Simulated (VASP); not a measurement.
# SbAs (P1) in VASP: single point with PBEsol

Aim: the single point of SbAs with PBEsol.

Program: VASP 6.6.1. These are calculated values, not measurements. Logs are shortened: lines on timing, memory, paths and dates and some standing lists are left out, and cuts for length are marked.

### 1 The cell of the first run

The typed cell holds 2 atoms: a = 4.374 Å, b = 4.563 Å, c = 4.371 Å, α = 53.63°, β = 55.72°, γ = 54.82°.

### 2 Single point, PBEsol (atoms moved at random and the cell strained at random)

The input, INCAR:

```
SYSTEM = SbAs
PREC = Accurate ; ENCUT = 520
EDIFF = 1E-6 ; ISMEAR = 0
SIGMA = 0.1 ; LREAL = .False.
LASPH = .True. ; NELM = 100
ALGO = Normal ; ISIF = 2
LWAVE = .False. ; LCHARG = .True.
GGA = PS ; LELF = .True.
LVHAR = .True. ; NBANDS = 12
```

The input, KPOINTS:

```
regular mesh
0
Gamma
  12 12 12
  0 0 0
```

The input, POSCAR:

```
SbAs
1.0
    1.9550402973      1.2328743934      3.7131095455
   -2.1599861711      1.2016112502      3.8350723929
   -0.1295476131     -2.2822911069      3.7260325388
Sb As
1 1
Direct
    0.2351812146      0.2328936327      0.2242895397
    0.7648167854      0.7671043673      0.7757084603
```

Potentials or basis: VASP PAW PBE potentials, release 64 (Sb, As).

On the command line:

```sh
cat potpaw_PBE.64/Sb/POTCAR potpaw_PBE.64/As/POTCAR > POTCAR
mpirun -np 1 vasp_std > vasp.out
```

OUTCAR:

```text
SYSTEM = SbAs
   PREC = Accurate
   ENCUT = 520
   EDIFF = 1E-6
   ISMEAR = 0
   LREAL = .False.
   LASPH = .True.
   NELM = 100
   ISIF = 2
   GGA = PS

 ion  position               nearest neighbor table
   1  0.235  0.233  0.224-   2 2.67   2 2.81   2 2.82   2 3.20   2 3.30
   2  0.765  0.767  0.776-   1 2.67   1 2.81   1 2.82   1 3.20   1 3.30

  LATTYP: Found a triclinic cell.
 ALAT       =     7.0527172196
 B/A-ratio  =     1.0522040221
 C/A-ratio  =     1.3441412181
 COS(alpha) =     0.0114300810
 COS(beta)  =     0.5733328517
 COS(gamma) =     0.8185451071

  Lattice vectors:

 A1 = (  -6.1454650264,   3.4526392139,   0.2310027015)
 A2 = (  -4.1904247291,   4.6855136073,   3.9441122470)
 A3 = (  -5.9405191526,   1.0181535703,  -7.3171792369)

Analysis of symmetry for initial positions (statically):
=====================================================================
 Subroutine PRICEL returns:
 Original cell was already a primitive cell.

 Routine SETGRP: Setting up the symmetry group for a
 triclinic supercell.

 Subroutine GETGRP returns: Found  1 space group operations
 (whereof  1 operations were pure point group operations)
 out of a pool of  2 trial point group operations.

The static configuration has the point symmetry C_1 .

Analysis of symmetry for dynamics (positions and initial velocities):
=====================================================================
 Subroutine PRICEL returns:
 Original cell was already a primitive cell.

 Routine SETGRP: Setting up the symmetry group for a
 triclinic supercell.

 Subroutine GETGRP returns: Found  1 space group operations
 (whereof  1 operations were pure point group operations)
 out of a pool of  2 trial point group operations.

The dynamic configuration has the point symmetry C_1 .

 Subroutine INISYM returns: Found  1 space group operations
 (whereof  1 operations are pure point group operations),
 and found     1 'primitive' translations

----------------------------------------------------------------------------------------

                                     Primitive cell

  volume of cell :      54.0576

  direct lattice vectors                    reciprocal lattice vectors
     1.955040297  1.232874393  3.713109546     0.244738713  0.139690819  0.094073368
    -2.159986171  1.201611250  3.835072393    -0.241744367  0.143653515  0.079586459
    -0.129547613 -2.282291107  3.726032539     0.004928969 -0.287063769  0.092719386

  length of vectors
     4.373710591  4.562585902  4.371378931     0.297086454  0.292251049  0.301706458

  position of ions in fractional coordinates (direct lattice)
     0.235181215  0.232893633  0.224289540
     0.764816785  0.767104367  0.775708460

  ion indices of the primitive-cell ions
   primitive index   ion index
                 1           1
                 2           2

----------------------------------------------------------------------------------------

 KPOINTS: regular mesh

Automatic generation of k-mesh.
 Grid dimensions read from file:
 generate k-points for:   12   12   12

 Generating k-lattice:

  Cartesian coordinates                     Fractional coordinates (reciprocal lattice)
     0.020394893  0.011640902  0.007839447     0.083333333  0.000000000  0.000000000
    -0.020145364  0.011971126  0.006632205    -0.000000000  0.083333333 -0.000000000
     0.000410747 -0.023921981  0.007726616    -0.000000000 -0.000000000  0.083333333

  Length of vectors
     0.024757204  0.024354254  0.025142205

  Shift w.r.t. Gamma in fractional coordinates (k-lattice)
     0.000000000  0.000000000  0.000000000

 Subroutine IBZKPT returns following result:
 ===========================================

 Found    868 irreducible k-points:

 Following reciprocal coordinates:
            Coordinates               Weight
  0.000000  0.000000  0.000000      1.000000
  0.083333 -0.000000 -0.000000      2.000000
  0.166667 -0.000000 -0.000000      2.000000
  0.250000 -0.000000 -0.000000      2.000000
  0.333333  0.000000 -0.000000      2.000000
  0.416667  0.000000 -0.000000      2.000000
[... 16 lines left out ...]
  0.250000  0.166667 -0.000000      2.000000
  0.333333  0.166667 -0.000000      2.000000
 [... further k-points ...]
   k-points           NKPTS =    868   k-points in BZ     NKDIM =    868   number of bands    NBANDS=     12
   number of dos      NEDOS =    301   number of ions     NIONS =      2
   total plane-waves  NPLWV =  46656
   dimension x,y,z NGX =    36 NGY =   36 NGZ =   36
   dimension x,y,z NGXF=    72 NGYF=   72 NGZF=   72
   ions per type =               1   1
   NGX,Y,Z   is equivalent  to a cutoff of  13.68, 13.12, 13.69 a.u.
   NGXF,Y,Z  is equivalent  to a cutoff of  27.37, 26.23, 27.38 a.u.
 SYSTEM =  SbAs
   PREC   = accura    normal or accurate (medium, high low for compatibility)
   ISTART =      0    job   : 0-new  1-cont  2-samecut
   ICHARG =      2    charge: 1-file 2-atom 10-const
   ISPIN  =      1    spin polarized calculation?
   LNONCOLLINEAR =      F non collinear calculations
   LSORBIT =      F    spin-orbit coupling
   LASPH  =      T    aspherical Exc in radial PAW
   ENCUT  =  520.0 eV  38.22 Ry    6.18 a.u.   8.13  8.48  8.13*2*pi/ulx,y,z
   NELM   =    100;   NELMIN=  2; NELMDL= -5     # of ELM steps
   EDIFF  = 0.1E-05   stopping-criterion for ELM
   LREAL  =      F    real-space projection
   EDIFFG = 0.1E-04   stopping-criterion for IOM
   NSW    =      0    number of steps for IOM
   IBRION =     -1    ionic relax: 0-MD 1-quasi-New 2-CG
   NFREE  =      0    steps in history (QN), initial steepest desc. (CG)
   ISIF   =      2    stress and relaxation
   ISYM   =      2    0-nonsym 1-usesym 2-fastsym
   POTIM  = 0.5000    time-step for ionic-motion
   TEBEG  =    0.0;   TEEND  =   0.0 temperature during run
   PSTRESS=    0.0 pullay stress
   NELECT =      10.0000    total number of electrons
   NUPDOWN=      -1.0000    fix difference up-down
   EMIN   =  10.00;   EMAX   =-10.00  energy-range for DOS
   EFERMI =   0.00;   METHOD = LEGACY
   ISMEAR =     0;   SIGMA  =   0.10  broadening in eV -4-tet -1-fermi 0-gaus
   EFERMI_NEDOS =   21; number of points for ismear=-14 and -15
   IALGO  =     38    algorithm
   IMIX   =      4    mixing-type and parameters
     AMIX     =   0.40;   BMIX     =  1.00
     AMIX_MAG =   1.60;   BMIX_MAG =  1.00
  volume/ion in A,a.u.               =      27.03       182.40
  Fermi-wavevector in a.u.,A,eV,Ry     =   0.932801  1.762739 11.838679  0.870118
  Thomas-Fermi vector in A             =   2.059437
   LORBIT       =      0    0 simple, 1 ext, 2 COOP (PROOUT), +10 PAW based schemes
   GGA     = PS    functional components
   LHFCALC =     F    Hartree Fock is set to
   AEXX    =    0.0000 exact exchange contribution
   IVDW    =     0    specifies the selected vdW correction
   LEPSILON=     F    determine dielectric tensor
   LRPA    =     F    only Hartree local field effects (RPA)
 non-spin polarized calculation
 Gauss-broadening in eV      SIGMA  =   0.10
  energy-cutoff  :      520.00
  volume of cell :       54.06
 maximum number of plane-waves:      1474
 NGX is ok and might be reduce to    36
   NGX = 17   NGY = 17   NGZ = 17

 number of electron      10.0000000 magnetization

 Free energy of the ion-electron system (eV)
  ---------------------------------------------------
  ext. energy  EPLUGINS =         0.00000000
  ---------------------------------------------------
  free energy    TOTEN  =        -9.59423348 eV

  energy without entropy =       -9.59249474  energy(sigma->0) =       -9.59336411

 E-fermi :   5.7729     XC(G=0):  -9.6699

 val. band max:        5.7626979672   @ k =   0.0833   0.0000   0.5000
 cond. band min:       5.7793400963   @ k =  -0.4167   0.5000   0.4167
 fundamental gap:      0.0166421291
 Fermi energy:         5.7729444983

 k-point     1 :       0.0000    0.0000    0.0000
  band No.  band energies     occupation
      1      -7.5987      2.00000
      2       0.2132      2.00000
      3       3.3828      2.00000
      4       3.9387      2.00000
      5       4.5425      2.00000
      6       7.7118      0.00000
      7       8.2383      0.00000
      8       9.1636      0.00000
      9      11.6626      0.00000
     10      11.9709      0.00000
     11      12.1212      0.00000
     12      13.0399      0.00000

 k-point     2 :       0.0833   -0.0000   -0.0000
  band No.  band energies     occupation
      1      -7.5205      2.00000
      2      -0.0605      2.00000
      3       3.5275      2.00000
      4       3.8869      2.00000
      5       4.4439      2.00000
      6       7.7749      0.00000
      7       8.0209      0.00000
      8       9.0217      0.00000
      9      11.2381      0.00000
     10      11.6563      0.00000
     11      12.0535      0.00000
     12      13.5795      0.00000

 k-point     3 :       0.1667   -0.0000   -0.0000
  band No.  band energies     occupation
      1      -7.2880      2.00000
      2      -0.7507      2.00000
      3       3.6768      2.00000
      4       3.8615      2.00000
      5       4.3307      2.00000
      6       7.3971      0.00000
      7       7.7677      0.00000
      8       8.6684      0.00000
      9      10.9671      0.00000
     10      11.4403      0.00000
     11      12.2728      0.00000
     12      14.7262      0.00000

 k-point     4 :       0.2500   -0.0000   -0.0000
  band No.  band energies     occupation
      1      -6.9087      2.00000
      2      -1.6510      2.00000
      3       3.5094      2.00000
      4       3.9071      2.00000
      5       4.5280      2.00000
      6       6.7704      0.00000
      7       7.3007      0.00000
      8       8.1770      0.00000
      9      11.2725      0.00000
     10      11.8088      0.00000
     11      12.9416      0.00000
     12      16.1784      0.00000

 k-point     5 :       0.3333    0.0000   -0.0000
  band No.  band energies     occupation
      1      -6.4023      2.00000
      2      -2.6078      2.00000
      3       3.3770      2.00000
      4       3.8518      2.00000
      5       4.8732      2.00000
      6       6.2239      0.00000
      7       6.7565      0.00000
      8       7.6439      0.00000
      9      11.8726      0.00000
     10      12.8271      0.00000
     11      13.9545      0.00000
     12      16.8213      0.00000
[... 228 lines left out ...]
      1      -7.3341      2.00000
      2      -0.5709      2.00000
      3       3.0685      2.00000
      4       3.9752      2.00000
      5       4.8431      2.00000
      6       7.0654      0.00000
      7       7.9274      0.00000
      8       9.1563      0.00000
      9      11.0676      0.00000
     10      11.8193      0.00000
     11      12.2867      0.00000
     12      13.5468      0.00000

 k-point    22 :       0.1667    0.1667   -0.0000
  band No.  band energies     occupation
      1      -7.2266      2.00000
      2      -0.7107      2.00000
      3       2.8514      2.00000
      4       3.5780      2.00000
      5       5.0302      2.00000
      6       6.7110      0.00000
      7       7.9789      0.00000
      8       9.3684      0.00000
      9      11.0945      0.00000
     10      12.2883      0.00000
     11      12.6031      0.00000
     12      13.8475      0.00000

 k-point    23 :       0.2500    0.1667   -0.0000
  band No.  band energies     occupation
      1      -6.9712      2.00000
      2      -1.1902      2.00000
      3       2.7013      2.00000
      4       3.2229      2.00000
      5       4.6518      2.00000
      6       6.9287      0.00000
      7       8.0331      0.00000
      8       9.1992      0.00000
      9      10.7569      0.00000
     10      12.7691      0.00000
     11      13.3347      0.00000
     12      14.8735      0.00000

 k-point    24 :       0.3333    0.1667   -0.0000
  band No.  band energies     occupation
      1      -6.5793      2.00000
      2      -1.9112      2.00000
      3       2.5141      2.00000
      4       2.9920      2.00000
      5       4.2493      2.00000
      6       7.2585      0.00000
      7       7.9284      0.00000
      8       9.1004      0.00000
      9      10.4857      0.00000
     10      13.2174      0.00000
     11      14.4500      0.00000
     12      16.1213      0.00000

 [... further k-points ...]

------------------------ aborting loop because EDIFF is reached ----------------------------------------

  FORCE on cell =-STRESS in cart. coord.  units (eV):
  Direction    XX          YY          ZZ          XY          YZ          ZX
  --------------------------------------------------------------------------------------
  -------------------------------------------------------------------------------------
  Total       -0.5814867     -0.9434614     -1.1441401     -0.7135909     -0.6576898      1.1889525
  in kB      -17.2342895    -27.9626123    -33.9103918    -21.1496366    -19.4928212     35.2385546
  external PRESSURE =     -26.3690979 kB  Pullay stress =       0.0000000 kB

 VOLUME and BASIS-vectors are now :
 -----------------------------------------------------------------------------
  energy-cutoff  :      520.00
  volume of cell :       54.06
      direct lattice vectors                 reciprocal lattice vectors
     1.955040297  1.232874393  3.713109546     0.244738713  0.139690819  0.094073368
    -2.159986171  1.201611250  3.835072393    -0.241744367  0.143653515  0.079586459
    -0.129547613 -2.282291107  3.726032539     0.004928969 -0.287063769  0.092719386

 POSITION                                       TOTAL-FORCE (eV/Angst)
 -----------------------------------------------------------------------------------
     -0.07231      0.05790      2.60213         0.345754     -0.255237     -0.127543
     -0.26218      0.09429      8.67206        -0.345754      0.255237      0.127543
 -----------------------------------------------------------------------------------
    total drift:                               -0.000022      0.000012      0.000102

  FREE ENERGIE OF THE ION-ELECTRON SYSTEM (eV)
  ---------------------------------------------------
  free  energy   TOTEN  =        -9.5942334800 eV

  energy  without entropy=       -9.5924947410  energy(sigma->0) =       -9.59336411
```

Wall time 9.9 min (1 thread of Intel Xeon 6975P-C (Granite Rapids), shared host); peak memory 0.71 GiB.

What came out:

| Property | Result |
| --- | --- |
| Free energy | -9.5942 eV |
| Pressure | -2.6 GPa |
| Largest force | 0.448 eV/Å |
| Band gap on the k mesh | zero (bands 5 and 6 overlap by 0.52 eV) |

Forces in eV/Å, atoms in the order of the input:
```
Sb   0.346 -0.255 -0.128
As  -0.346  0.255  0.128
```

Stress tensor (GPa, compression positive):
```
-1.72 -2.11  3.52
-2.11 -2.80 -1.95
 3.52 -1.95 -3.39
```

Levels at points of the mesh, in eV from the Fermi level:
| k point | band 1 | band 2 | band 3 | band 4 | band 5 | band 6 | band 7 | band 8 | band 9 | band 10 |
| --- | --- | --- | --- | --- | --- | --- | --- | --- | --- | --- |
| (0.00, 0.00, 0.00) | -13.37 | -5.56 | -2.39 | -1.83 | -1.23 | 1.94 | 2.47 | 3.39 | 5.89 | 6.20 |
| (0.50, 0.00, 0.00) | -11.26 | -9.70 | -2.47 | -1.97 | -0.49 | 0.07 | 0.29 | 1.31 | 7.93 | 8.55 |
| (0.00, 0.50, 0.00) | -11.19 | -9.88 | -1.99 | -1.85 | -0.42 | -0.27 | 0.74 | 1.07 | 7.40 | 7.73 |
| (0.50, 0.50, 0.00) | -11.25 | -8.17 | -5.43 | -3.88 | -3.25 | 1.63 | 4.52 | 6.03 | 6.51 | 8.95 |
| (0.00, 0.00, 0.50) | -11.27 | -9.52 | -2.31 | -2.26 | -0.64 | -0.13 | 0.16 | 1.09 | 7.88 | 8.67 |
| (0.50, 0.00, 0.50) | -10.83 | -8.80 | -5.41 | -3.96 | -3.37 | 1.76 | 4.75 | 5.79 | 7.03 | 9.56 |
| (0.00, 0.50, 0.50) | -11.36 | -8.24 | -5.23 | -3.82 | -3.22 | 1.86 | 4.75 | 5.95 | 6.34 | 9.20 |
| (0.50, 0.50, 0.50) | -12.14 | -9.19 | -1.46 | -1.05 | -0.51 | 0.60 | 0.97 | 1.53 | 7.12 | 8.78 |

Caveat: the cell differs from its parent crystal (atoms moved at random and the cell strained at random); the PAW data sets were made with another functional, which shifts forces and pressure a little; spin-orbit coupling is left out, which moves the levels of the heavy elements.
